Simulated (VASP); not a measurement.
# V3Os (Fm-3m) in VASP: a series of runs

Runs on V3Os. Level: PBEsol. Tasks: single point.

All numbers are computed with VASP 6.6.1; they aren't measurements. Logs are shortened: lines on timing, memory, paths and dates and some standing lists are left out, and cuts for length are marked.

**1. The structure**

It takes space group Fm-3m (No. 225, cubic). The conventional cell has a = 5.971 Å, b = 5.971 Å, c = 5.971 Å, α = 90.00°, β = 90.00°, γ = 90.00°. Around V (site symmetry -43m) lie 4 V at 2.59 Å and 4 Os at 2.59 Å. V (site symmetry m-3m) is surrounded by 8 V at 2.59 Å. Around Os (site symmetry m-3m) lie 8 V at 2.59 Å.

The cell comes from a database or a generator and needn't be the stable form of this composition.

**2. Single point, PBEsol, collinear spin, twin_end start**

INCAR

```
PREC = Accurate ; ENCUT = 520
EDIFF = 1E-7 ; ISMEAR = -1
SIGMA = 0.15 ; LREAL = F
LASPH = T ; NELM = 150
ALGO = Normal ; ISIF = 2
LWAVE = F ; LCHARG = F
ISPIN = 2 ; MAGMOM = 0.6 0.6 1.07 0.13
LORBIT = 11 ; NUPDOWN = 2.7
LMAXMIX = 4 ; GGA = PS
NBANDS = 36
```

KPOINTS

```
regular mesh
0
Gamma
  7 7 7
```

POSCAR

```
V3Os
1.0
    0.0000000000      2.9856140000      2.9856140000
    2.9856140000      0.0000000000      2.9856140000
    2.9856140000      2.9856140000      0.0000000000
V Os
3 1
Direct
    0.2500000000      0.2500000000      0.2500000000
    0.7500000000      0.7500000000      0.7500000000
    0.5000000000      0.5000000000      0.5000000000
    0.0000000000      0.0000000000      0.0000000000
```

Potentials or basis: VASP PAW PBE potentials, release 64 (V_sv, Os).

Command:

```
$ cat potpaw_PBE.64/V_sv/POTCAR potpaw_PBE.64/Os/POTCAR > POTCAR
$ mpirun -np 1 vasp_std > vasp.out
```

OUTCAR:

```text
PREC = Accurate
   ENCUT = 520
   EDIFF = 1E-7
   ISMEAR = -1
   LREAL = F
   LASPH = T
   NELM = 150
   ISIF = 2
   ISPIN = 2
   LORBIT = 11
   NUPDOWN = 2.7
   GGA = PS

 ion  position               nearest neighbor table
   1  0.250  0.250  0.250-   4 2.59   4 2.59   4 2.59   3 2.59   4 2.59   3 2.59   3 2.59   3 2.59

   2  0.750  0.750  0.750-   3 2.59   3 2.59   3 2.59   3 2.59   4 2.59   4 2.59   4 2.59   4 2.59

   3  0.500  0.500  0.500-   1 2.59   1 2.59   1 2.59   1 2.59   2 2.59   2 2.59   2 2.59   2 2.59
                             4 2.99   4 2.99   4 2.99   4 2.99   4 2.99   4 2.99
   4  0.000  0.000  0.000-   2 2.59   2 2.59   2 2.59   1 2.59   2 2.59   1 2.59   1 2.59   1 2.59
                             3 2.99   3 2.99   3 2.99   3 2.99   3 2.99   3 2.99

  LATTYP: Found a face centered cubic cell.
 ALAT       =     5.9712280000

  Lattice vectors:

 A1 = (   0.0000000000,   2.9856140000,   2.9856140000)
 A2 = (   2.9856140000,   0.0000000000,   2.9856140000)
 A3 = (   2.9856140000,   2.9856140000,   0.0000000000)

Analysis of symmetry for initial positions (statically):
=====================================================================
 Subroutine PRICEL returns:
 Original cell was already a primitive cell.

 Routine SETGRP: Setting up the symmetry group for a
 face centered cubic supercell.

 Subroutine GETGRP returns: Found 48 space group operations
 (whereof 48 operations were pure point group operations)
 out of a pool of 48 trial point group operations.

The static configuration has the point symmetry O_h .

Analysis of symmetry for dynamics (positions and initial velocities):
=====================================================================
 Subroutine PRICEL returns:
 Original cell was already a primitive cell.

 Routine SETGRP: Setting up the symmetry group for a
 face centered cubic supercell.

 Subroutine GETGRP returns: Found 48 space group operations
 (whereof 48 operations were pure point group operations)
 out of a pool of 48 trial point group operations.

The dynamic configuration has the point symmetry O_h .

Analysis of structural, dynamic, and magnetic symmetry:
=====================================================================
 Subroutine PRICEL returns:
 Original cell was already a primitive cell.

 Routine SETGRP: Setting up the symmetry group for a
 face centered cubic supercell.

 Subroutine GETGRP returns: Found 48 space group operations
 (whereof 48 operations were pure point group operations)
 out of a pool of 48 trial point group operations.

The overall configuration has the point symmetry O_h .
[... 126 lines left out ...]
   IVDW    =     0    specifies the selected vdW correction
   LEPSILON=     F    determine dielectric tensor
   LRPA    =     F    only Hartree local field effects (RPA)
 spin polarized calculation
  energy-cutoff  :      520.00
  volume of cell :       53.23
 maximum number of plane-waves:      1459
   NGX = 15   NGY = 15   NGZ = 15

 number of electron      47.0000013 magnetization       2.7000141

 Free energy of the ion-electron system (eV)
  ---------------------------------------------------
  ext. energy  EPLUGINS =         0.00000000
  ---------------------------------------------------
  free energy    TOTEN  =       -41.83685275 eV

  energy without entropy =      -41.46209482  energy(sigma->0) =      -41.64947379

 E-fermi :   9.5867     XC(G=0): -13.4625

 val. band max:       10.6105300572   @ k =  -0.4286   0.2857   0.0000
 cond. band min:       9.6109573602   @ k =  -0.4286   0.2857   0.0000
 fundamental gap:     -0.9995726970
 Fermi energy:        10.6117482089

 spin component 1

 k-point     1 :       0.0000    0.0000    0.0000
  band No.  band energies     occupation
      1     -54.1939      1.00000
      2     -54.0323      1.00000
      3     -53.9375      1.00000
      4     -28.2344      1.00000
      5     -28.2344      1.00000
      6     -28.2344      1.00000
[... 749 lines left out ...]
     34      13.1327      0.00000
     35      13.1905      0.00000
 Fermi energy:         9.5866580601

 spin component 2

 k-point     1 :       0.0000    0.0000    0.0000
  band No.  band energies     occupation
      1     -53.5932      1.00000
      2     -53.5089      1.00000
      3     -53.0797      1.00000
      4     -27.5964      1.00000
      5     -27.5964      1.00000
      6     -27.5964      1.00000
[... 749 lines left out ...]
     34      13.6877      0.00000
     35      13.7907      0.00000
 [bands above 35 left out]

------------------------ aborting loop because EDIFF is reached ----------------------------------------

  FORCE on cell =-STRESS in cart. coord.  units (eV):
  Direction    XX          YY          ZZ          XY          YZ          ZX
  --------------------------------------------------------------------------------------
  -------------------------------------------------------------------------------------
  Total        0.1599973      0.1599973      0.1599973     -0.0000000      0.0000000     -0.0000000
  in kB        4.8160628      4.8160628      4.8160628     -0.0000000      0.0000000     -0.0000000
  external PRESSURE =       4.8160628 kB  Pullay stress =       0.0000000 kB

 VOLUME and BASIS-vectors are now :
 -----------------------------------------------------------------------------
  energy-cutoff  :      520.00
  volume of cell :       53.23
      direct lattice vectors                 reciprocal lattice vectors
     0.000000000  2.985614000  2.985614000    -0.167469740  0.167469740  0.167469740
     2.985614000  0.000000000  2.985614000     0.167469740 -0.167469740  0.167469740
     2.985614000  2.985614000  0.000000000     0.167469740  0.167469740 -0.167469740

 POSITION                                       TOTAL-FORCE (eV/Angst)
 -----------------------------------------------------------------------------------
      1.49281      1.49281      1.49281         0.000000     -0.000000      0.000000
      4.47842      4.47842      4.47842         0.000000      0.000000     -0.000000
      2.98561      2.98561      2.98561        -0.000000     -0.000000      0.000000
      0.00000      0.00000      0.00000        -0.000000     -0.000000      0.000000
 -----------------------------------------------------------------------------------
    total drift:                               -0.000000     -0.000000      0.000000

  FREE ENERGIE OF THE ION-ELECTRON SYSTEM (eV)
  ---------------------------------------------------
  free  energy   TOTEN  =       -41.8368527549 eV

  energy  without entropy=      -41.4620948155  energy(sigma->0) =      -41.64947379

 total charge

# of ion       s       p       d       tot
------------------------------------------
    1        2.336   6.269   3.091  11.696
    2        2.336   6.269   3.091  11.696
    3        2.318   6.233   3.120  11.671
    4        0.734   0.725   6.017   7.476
--------------------------------------------------
tot          7.723  19.496  15.319  42.538

 magnetization (x)

# of ion       s       p       d       tot
------------------------------------------
    1        0.008   0.042   0.524   0.574
    2        0.008   0.042   0.524   0.574
    3        0.019   0.050   0.969   1.038
    4       -0.006   0.048   0.104   0.147
--------------------------------------------------
tot          0.028   0.182   2.121   2.332
```

Wall time 65 s (1 thread of AMD EPYC 9R45 (Zen 5), shared host); peak memory 0.2 GiB.

What came out:

```yaml
Free_energy: -41.8369 eV
Pressure: 0.5 GPa
Net_moment: 2.70 μB per cell
Site_moments: V +0.57, +1.04; Os +0.15 μB
Valence_electrons_inside_the_program's_atomic_spheres: V 11.70, 11.67; Os 7.48
```

Caveat: the PAW data sets were made with another functional, which shifts forces and pressure a little; the total moment is fixed, so each spin has its own Fermi level. The run has no spin-orbit coupling, so splittings on Os are missing.

**3. Single point, PBEsol, collinear spin, twin_end start**

INCAR

```
SYSTEM = V3Os
PREC = Accurate ; ENCUT = 520
EDIFF = 1E-6 ; ISMEAR = -1
SIGMA = 0.15 ; LREAL = .FALSE.
LASPH = .TRUE. ; NELM = 150
ALGO = Normal ; ISIF = 2
LWAVE = .FALSE. ; LCHARG = .TRUE.
ISPIN = 2 ; MAGMOM = 0.98 0.98 1.45 0.16
LORBIT = 11 ; NUPDOWN = 4.0
LMAXMIX = 4 ; GGA = PS
LELF = .TRUE. ; LVHAR = .TRUE.
NBANDS = 36
```

KPOINTS

```
regular mesh
0
G
  7 7 7
  0 0 0
```

POSCAR is that of step 2.

Potentials or basis: VASP PAW PBE potentials, release 64 (V_sv, Os).

Command:

```
$ cat potpaw_PBE.64/V_sv/POTCAR potpaw_PBE.64/Os/POTCAR > POTCAR
$ mpirun -np 1 vasp_std > vasp.out
```

Run time: 61 s. Hardware: 1 thread of AMD EPYC 9R45 (Zen 5), shared host; peak memory 0.2 GiB.

Results (log left out):

- Free energy: -41.1001 eV
- Pressure: 5.3 GPa
- Net moment: 4.00 μB per cell
- Site moments: V +0.94, +1.40; Os +0.19 μB
- Valence electrons inside the program's atomic spheres: V 11.71, 11.66; Os 7.49

Caveat: the PAW data sets were made with another functional, which shifts forces and pressure a little; the total moment is fixed, so each spin has its own Fermi level. The run has no spin-orbit coupling, so splittings on Os are missing.

**4. Single point, PBEsol, collinear spin, twin_end start**

INCAR

```
PREC = Accurate
ENCUT = 520
EDIFF = 1E-6
ISMEAR = -1
SIGMA = 0.15
LREAL = False
LASPH = True
NELM = 150
ALGO = Normal
ISIF = 2
LWAVE = False
LCHARG = False
ISPIN = 2
MAGMOM = 1.39 1.39 1.86 0.21
LORBIT = 11
NUPDOWN = 5.4
LMAXMIX = 4
GGA = PS
NBANDS = 36
```

KPOINTS

```
regular mesh
0
Gamma
  7 7 7
```

POSCAR is that of step 3.

Command:

```
$ cat potpaw_PBE.64/V_sv/POTCAR potpaw_PBE.64/Os/POTCAR > POTCAR
$ mpirun -np 1 vasp_std > vasp.out
```

Run time: 60 s. Hardware: 1 thread of AMD EPYC 9R45 (Zen 5), shared host; peak memory 0.2 GiB.

The run converged. Its results:

```
Free energy                                           : -40.1622 eV
Pressure                                              : 11.7 GPa
Net moment                                            : 5.40 μB per cell
Site moments                                          : V +1.33, +1.80; Os +0.24 μB
Valence electrons inside the program's atomic spheres : V 11.72, 11.66; Os 7.51
```

Caveat: the PAW data sets were made with another functional, which shifts forces and pressure a little; the total moment is fixed, so each spin has its own Fermi level.

**5. Overview**

```tsv
fixed moment (μB)	pressure (GPa)	moment (μB)
2.7	0.5	2.70
4.0	5.3	4.00
5.4	11.7	5.40
```

Alike in all rows: task single point; level PBEsol; potentials or basis VASP PAW PBE potentials, release 64 (V_sv, Os); spin collinear, twin_end start; cell as given; k mesh 7 × 7 × 7; cutoff (eV) 520; smearing fermi-dirac 0.15 eV.

Caveats: the PAW data sets were made with another functional, which shifts forces and pressure a little; the total moment is fixed, so each spin has its own Fermi level.

Total energies depend on the potentials used, so only differences within one code and one set of settings carry meaning.
